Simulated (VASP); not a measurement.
# Pa (I4/mmm) in VASP: further runs

Pa is run at these levels: PBE; tasks: single point.

Program: VASP 6.6.1. These are calculated values, not measurements. Logs are shortened: lines on timing, memory, paths and dates and some standing lists are left out, and cuts for length are marked.

**1. The cell of the first run**

It takes space group I4/mmm (No. 139, tetragonal). The conventional cell has a = 3.957 Å, b = 3.957 Å, c = 3.258 Å, α = 90.00°, β = 90.00°, γ = 90.00°. Within 4.3 Å of Pa (site symmetry 4/mmm) lie 14 Pa at 3.24 to 3.96 Å.

**2. Single point, PBE**

Contents of INCAR:

```
  ALGO = Normal
  EDIFF = 1E-6
  ENCUT = 500
  GGA = PE
  GGA_COMPAT = F
  ISIF = 2
  ISMEAR = 1
  LASPH = T
  LCHARG = F
  LMAXMIX = 6
  LREAL = F
  LWAVE = F
  NBANDS = 12
  NELM = 200
  PREC = Accurate
  SIGMA = 0.0143
```

Contents of KPOINTS:

```
k-points
0
Gamma
  7 7 7
```

Contents of POSCAR:

```
Pa
1.0
   -1.9785450000      1.9785450000      1.6290360000
    1.9785450000     -1.9785450000      1.6290360000
    1.9785450000      1.9785450000     -1.6290360000
Pa
1
Direct
    0.0000000000      0.0000000000      0.0000000000
```

Potentials or basis: VASP PAW PBE potentials, release 64 (Pa).

Launch:

```sh
$ cat potpaw_PBE.64/Pa/POTCAR > POTCAR
$ mpirun -np 1 vasp_std > vasp.out
```

OUTCAR:

```text
EDIFF = 1E-6
   ENCUT = 500
   GGA = PE
   ISIF = 2
   ISMEAR = 1
   LASPH = T
   LREAL = F
   NELM = 200
   PREC = Accurate

 ion  position               nearest neighbor table
   1  0.000  0.000  0.000-

  LATTYP: Found a body centered tetragonal cell.
 ALAT       =     3.9570900000
 C/A-ratio  =     0.8233504924

  Lattice vectors:

 A1 = (  -1.9785450000,   1.9785450000,   1.6290360000)
 A2 = (   1.9785450000,  -1.9785450000,   1.6290360000)
 A3 = (   1.9785450000,   1.9785450000,  -1.6290360000)

Analysis of symmetry for initial positions (statically):
=====================================================================
 Subroutine PRICEL returns:
 Original cell was already a primitive cell.

 Routine SETGRP: Setting up the symmetry group for a
 body centered tetragonal supercell.

 Subroutine GETGRP returns: Found 16 space group operations
 (whereof 16 operations were pure point group operations)
 out of a pool of 16 trial point group operations.

The static configuration has the point symmetry D_4h.

Analysis of symmetry for dynamics (positions and initial velocities):
=====================================================================
 Subroutine PRICEL returns:
 Original cell was already a primitive cell.

 Routine SETGRP: Setting up the symmetry group for a
 body centered tetragonal supercell.

 Subroutine GETGRP returns: Found 16 space group operations
 (whereof 16 operations were pure point group operations)
 out of a pool of 16 trial point group operations.

The dynamic configuration has the point symmetry D_4h.

 Subroutine INISYM returns: Found 16 space group operations
 (whereof 16 operations are pure point group operations),
 and found     1 'primitive' translations

----------------------------------------------------------------------------------------

                                     Primitive cell

  volume of cell :      25.5084

  direct lattice vectors                    reciprocal lattice vectors
    -1.978545000  1.978545000  1.629036000     0.000000000  0.252710957  0.306929988
     1.978545000 -1.978545000  1.629036000     0.252710957  0.000000000  0.306929988
     1.978545000  1.978545000 -1.629036000     0.252710957  0.252710957  0.000000000

  length of vectors
     3.237752141  3.237752141  3.237752141     0.397578728  0.397578728  0.357387262

  position of ions in fractional coordinates (direct lattice)
     0.000000000  0.000000000  0.000000000

  ion indices of the primitive-cell ions
   primitive index   ion index
[... 76 lines left out ...]
   NSW    =      0    number of steps for IOM
   IBRION =     -1    ionic relax: 0-MD 1-quasi-New 2-CG
   NFREE  =      0    steps in history (QN), initial steepest desc. (CG)
   ISIF   =      2    stress and relaxation
   ISYM   =      2    0-nonsym 1-usesym 2-fastsym
   POTIM  = 0.5000    time-step for ionic-motion
   TEBEG  =    0.0;   TEEND  =   0.0 temperature during run
   PSTRESS=    0.0 pullay stress
   NELECT =      13.0000    total number of electrons
   NUPDOWN=      -1.0000    fix difference up-down
   EMIN   =  10.00;   EMAX   =-10.00  energy-range for DOS
   EFERMI =   0.00;   METHOD = LEGACY
   ISMEAR =     1;   SIGMA  =   0.01  broadening in eV -4-tet -1-fermi 0-gaus
   EFERMI_NEDOS =   21; number of points for ismear=-14 and -15
   IALGO  =     38    algorithm
   IMIX   =      4    mixing-type and parameters
     AMIX     =   0.40;   BMIX     =  1.00
     AMIX_MAG =   1.60;   BMIX_MAG =  1.00
  volume/ion in A,a.u.               =      25.51       172.14
  Fermi-wavevector in a.u.,A,eV,Ry     =   1.307661  2.471121 23.265646  1.709977
  Thomas-Fermi vector in A             =   2.438380
   LORBIT       =      0    0 simple, 1 ext, 2 COOP (PROOUT), +10 PAW based schemes
   GGA     = PE    functional components
   LHFCALC =     F    Hartree Fock is set to
   AEXX    =    0.0000 exact exchange contribution
   IVDW    =     0    specifies the selected vdW correction
   LEPSILON=     F    determine dielectric tensor
   LRPA    =     F    only Hartree local field effects (RPA)
 non-spin polarized calculation
 Methfessel and Paxton  Order N= 1 SIGMA  =   0.01
  energy-cutoff  :      500.00
  volume of cell :       25.51
 maximum number of plane-waves:       670
   NGX = 11   NGY = 11   NGZ = 11

 number of electron      13.0000000 magnetization

 Free energy of the ion-electron system (eV)
  ---------------------------------------------------
  ext. energy  EPLUGINS =         0.00000000
  ---------------------------------------------------
  free energy    TOTEN  =        -9.39423504 eV

  energy without entropy =       -9.39398927  energy(sigma->0) =       -9.39415312

 E-fermi :  12.6102     XC(G=0): -12.0452

 val. band max:       12.6043529880   @ k =   0.4286   0.1429   0.0000
 cond. band min:      12.6116571367   @ k =  -0.2857  -0.4286   0.1429
 fundamental gap:      0.0073041487
 Fermi energy:        12.6101516905

 k-point     1 :       0.0000    0.0000    0.0000
  band No.  band energies     occupation
      1     -29.5266      2.00000
      2      -4.2088      2.00000
      3      -4.2088      2.00000
      4      -3.8029      2.00000
      5       7.7996      2.00000
      6      12.1772      2.00000
      7      12.1772      2.00000
      8      12.3542      2.00000
      9      13.1106      0.00000
     10      14.3326      0.00000
     11      14.3326      0.00000
     12      15.2129      0.00000
[... 331 lines left out ...]
 k-point    24 :      -0.4286    0.4286    0.1429
  band No.  band energies     occupation
      1     -29.1108      2.00000
      2      -7.4341      2.00000
      3      -4.7021      2.00000
      4      -4.6518      2.00000
      5      10.0768      2.00000
      6      11.6995      2.00000
      7      12.2817      2.00000
      8      13.3932      0.00000
      9      13.7608      0.00000
     10      14.1494      0.00000
     11      14.3978      0.00000
     12      14.4723      0.00000

 [... further k-points ...]
[... 5 lines left out ...]
  --------------------------------------------------------------------------------------
  -------------------------------------------------------------------------------------
  Total       -0.4992699     -0.4992699     -0.9033059      0.0000000      0.0000000      0.0000000
  in kB      -31.3590861    -31.3590861    -56.7365475      0.0000000      0.0000000      0.0000000
  external PRESSURE =     -39.8182399 kB  Pullay stress =       0.0000000 kB

 VOLUME and BASIS-vectors are now :
 -----------------------------------------------------------------------------
  energy-cutoff  :      500.00
  volume of cell :       25.51
      direct lattice vectors                 reciprocal lattice vectors
    -1.978545000  1.978545000  1.629036000     0.000000000  0.252710957  0.306929988
     1.978545000 -1.978545000  1.629036000     0.252710957  0.000000000  0.306929988
     1.978545000  1.978545000 -1.629036000     0.252710957  0.252710957  0.000000000

 POSITION                                       TOTAL-FORCE (eV/Angst)
 -----------------------------------------------------------------------------------
      0.00000      0.00000      0.00000        -0.000000     -0.000000     -0.000000
 -----------------------------------------------------------------------------------
    total drift:                                0.000000     -0.000000     -0.000000

  FREE ENERGIE OF THE ION-ELECTRON SYSTEM (eV)
  ---------------------------------------------------
  free  energy   TOTEN  =        -9.3942350394 eV

  energy  without entropy=       -9.3939892738  energy(sigma->0) =       -9.39415312
```

Wall time 6.2 s (1 thread of Intel Xeon 6975P-C (Granite Rapids), shared host); peak memory 0.15 GiB.

Results:

```
Free energy : -9.3942 eV
Pressure    : -4.0 GPa
```

Stress tensor (GPa, compression positive):
```
-3.14  0.00  0.00
 0.00 -3.14  0.00
 0.00  0.00 -5.67
```

Caveat: spin-orbit coupling is left out, which moves the levels of the heavy elements.

**3. Single point, PBE**

Contents of INCAR:

```
SYSTEM = Pa
PREC = Accurate
ENCUT = 500
EDIFF = 1E-6
ISMEAR = 1
SIGMA = 0.0143
LREAL = .FALSE.
LASPH = .TRUE.
NELM = 200
ALGO = Normal
ISIF = 2
LWAVE = .FALSE.
LCHARG = .FALSE.
GGA = PE
NBANDS = 12
GGA_COMPAT = .FALSE.
LMAXMIX = 6
```

Contents of KPOINTS:

```
Automatic mesh
0
G
  7 7 7
  0 0 0
```

POSCAR is that of step 2.

Potentials or basis: VASP PAW PBE potentials, release 64 (Pa).

Launch:

```sh
$ cat potpaw_PBE.64/Pa/POTCAR > POTCAR
$ mpirun -np 1 vasp_std > vasp.out
```

Wall time 6.1 s (1 thread of Intel Xeon 6975P-C (Granite Rapids), shared host); peak memory 0.15 GiB.

Results (log left out):

* Free energy: -9.3942 eV
* Pressure: -4.0 GPa

Stress tensor (GPa, compression positive):
```
-3.14  0.00  0.00
 0.00 -3.14  0.00
 0.00  0.00 -5.67
```

Levels at points of the mesh, in eV from the Fermi level:
```
           k point  band 3  band 4  band 5  band 6  band 7  band 8  band 9  band 10
(0.00, 0.00, 0.00)  -16.82  -16.41   -4.81   -0.43   -0.43   -0.26    0.50     1.72
```

Caveat: spin-orbit coupling is left out, which moves the levels of the heavy elements.

**4. Single point, PBE**

Edit INCAR of step 3 so:

```diff
@@ -5,3 +5,3 @@
 ISMEAR = 1
-SIGMA = 0.0143
+SIGMA = 0.05
 LREAL = .FALSE.
```

KPOINTS is that of step 3.

POSCAR is that of step 3.

Launch:

```sh
$ cat potpaw_PBE.64/Pa/POTCAR > POTCAR
$ mpirun -np 1 vasp_std > vasp.out
```

Run time: 5.9 s. Hardware: 1 thread of Intel Xeon 6975P-C (Granite Rapids), shared host; peak memory 0.15 GiB.

It converged, with:

```
Free energy : -9.3947 eV
Pressure    : -3.9 GPa
```

Stress tensor (GPa, compression positive):
```
-3.23  0.00  0.00
 0.00 -3.23  0.00
 0.00  0.00 -5.38
```

Levels at points of the mesh, in eV from the Fermi level:
```tsv
k point	band 2	band 3	band 4	band 5	band 6	band 7	band 8	band 9	band 10	band 11
(0.00, 0.00, 0.00)	-16.82	-16.82	-16.41	-4.81	-0.43	-0.43	-0.26	0.50	1.72	1.72
```

Caveat: spin-orbit coupling is left out, which moves the levels of the heavy elements.
